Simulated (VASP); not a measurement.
# CaCuC: energy above the fitted minimum against volume, fitted and tested on a withheld row

System: CaCuC, 1 Cu, 1 Ca and 1 C in the cell, space group P-6m2. It takes the structure of a Materials Project entry for CaCuSi (space group 187 there), with some of its atoms replaced by other elements, volume scaled by an estimate. From the study “A VASP study of CaCuC (PBEsol): structure first, properties next”.

Method: Birch-Murnaghan fit, PBEsol; plane waves and PAW; invented cell (VASP 6.6.1). The k-sampling is coarse for a metal, so the Fermi level, pressures and the shape of the cell carry errors. With an odd electron count and no spin the cell is a metal by construction. All values are for a static lattice at zero temperature.

Results; the value marked ? is withheld:

```
volume (Å³/atom)  energy above the fitted minimum (eV/atom)
           13.09                                    0.02006
          13.369                                    0.00868
          13.647                                    0.00216
          13.926                                    0.00000
          14.204                                          ?
          14.483                                    0.00702
          14.761                                    0.01543
```

Q: Fit the rows given and predict the energy above the fitted minimum at volume = 14.204 Å³/atom.

**Law.** Energy against volume follows the Birch–Murnaghan form, which is a polynomial in the Eulerian strain: third order, a cubic in t = (V/13.926)^(−2/3) − 1. In symbols, E = c0 + c1 t + c2 t² + c3 t³, with energy above the fitted minimum in eV/atom.

**Fit.** Least squares on 6 rows gives c0 = -1.5530e-6, c1 = 0.0101142, c2 = 10.9813 and c3 = 1.87613.

```
volume (Å³/atom)          t  computed        fit  computed − fit
           13.09   0.042136   0.02006   0.020062       -0.000002
          13.369   0.027586   0.00868   0.008674        0.000006
          13.647   0.013583   0.00216   0.002167       -0.000007
          13.926          0   0.00000  -0.000002        0.000002
          14.483  -0.025806   0.00702   0.007018        0.000002
          14.761  -0.038077   0.01543   0.015431       -0.000001
```

The slope vanishes at t = -4.61e-4, so the minimum lies at V = 13.926 × (1 + t)^(−3/2) = 13.94 Å³/atom. There B = V d²E/dV² = (4/9)(1 + t)² (d²E/dt²) / V = 112 GPa.

**Prediction.** At volume = 14.204 Å³/atom, t = -0.013091, so the law predicts 0.001744 eV/atom. The computed value is 0.00175 eV/atom, within one unit of its last digit of the prediction. The row lies between fitted rows, so this is an interpolation. The miss is of the size of the rounding of the printed values.

Wall times in the study that this comes from, which may hold more runs than are used here (VASP, PBEsol, CaCuC, 3 atoms, cutoff 520 eV), all on 1 MPI rank of Intel Xeon 6975P-C (Granite Rapids), shared host:

| run | k-mesh | runs | wall time |
| --- | --- | --- | --- |
| cell relaxation | 5×5×4 | 1 | 62 s |
| cell relaxation | 7×7×6 | 1 | 34 s |
| SCF | 7×7×6 | 7 | 12 s each |
| SCF and bands | 7×7×6 | 1 | 47 s |
| SCF and DOS | 11×11×8 | 1 | 36 s |

[Lines on the potential files, build, host, timing and source positions are cut from VASP's logs without a mark.]

[Logs are printed without paths, hosts, clocks, repeated set-up lines and the standing remarks that a program may print on its own settings, such as how far it seeks lower states.]

[Hosts, paths, dates, database ids (printed as entryN), source tags and the programs' standing remarks are cut or masked in the printed files.]

[A measured line is paired with the nearest computed mode of its activity, which favours agreement.]

[In band tables of VASP the shares of atoms and orbitals are scaled to a sum of 1 inside the atoms' spheres.]
